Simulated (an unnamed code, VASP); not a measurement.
# KPt: VASP beside the unnamed code

```
Pt K
1.0
     3.02643    0.00988   -0.01706
    -1.50466    2.58984   -0.07102
    -0.03038   -0.16362    5.31386
Pt K
1 1
Direct
  0.66667 0.33333 0.00000
  0.00000 0.00000 0.50000
```

Change from the starting cell: cell strained at random at fixed volume.

Alike in both runs: task relaxation of cell and atoms; functional PBEsol; k mesh 10 × 10 × 5; occupations methfessel-paxton of order 1, width 0.1 eV; no spin polarisation.

|  | VASP | unnamed code |
| --- | --- | --- |
| version | VASP 6.6.1 | unnamed code |
| potentials or method | VASP PAW PBE potentials, release 64 (Pt, K_sv) | unnamed-code PAW |
| plane-wave cutoff (eV) | 600 | 420 |
| valence electrons in the cell | 19 | 27 |

|  | VASP | unnamed code | unnamed code less VASP |
| --- | --- | --- | --- |
| gap on the k mesh at the Fermi level, each at its own relaxed structure (eV) | none | none | - |
| relaxed volume (Å³/atom) | 19.61 | 19.53 | -0.083 |
| relaxed cell length with the largest relative difference (Å) | 2.924 | 2.919 | -0.0055 |
| energy change over the relaxation (meV/atom) | -24 | -26 | -1.9 |

A gap of «none» marks a metal or a gap that the smearing closes. The two sets of potentials don't hold the same shells in valence.

Caveats: the PAW data sets were made with another functional, which shifts forces and pressure a little (VASP); the plane-wave basis is chosen anew once the cell has moved, so the energies of steps on either side of that aren't comparable (unnamed code); the PAW data sets come from PBE, with cores solved anew for the run's functional, which leaves a small shift of forces and pressure (unnamed code). The runs have no spin-orbit coupling, so splittings on Pt are missing.

Run times:

- unnamed code: 101 s of wall time on 2 threads of an Arm Neoverse N1, started by `dft run input.yaml --threads 2 --pin off --max-ram 5632MiB --backend cpu --events-out ev --progress --plain --runs-dir out`.

Each time is that of a single run on a shared host, so it is rough. The unnamed code's time covers its whole relaxation, of 7 steps. The unnamed code was a development build. These times show the scale of the cost.
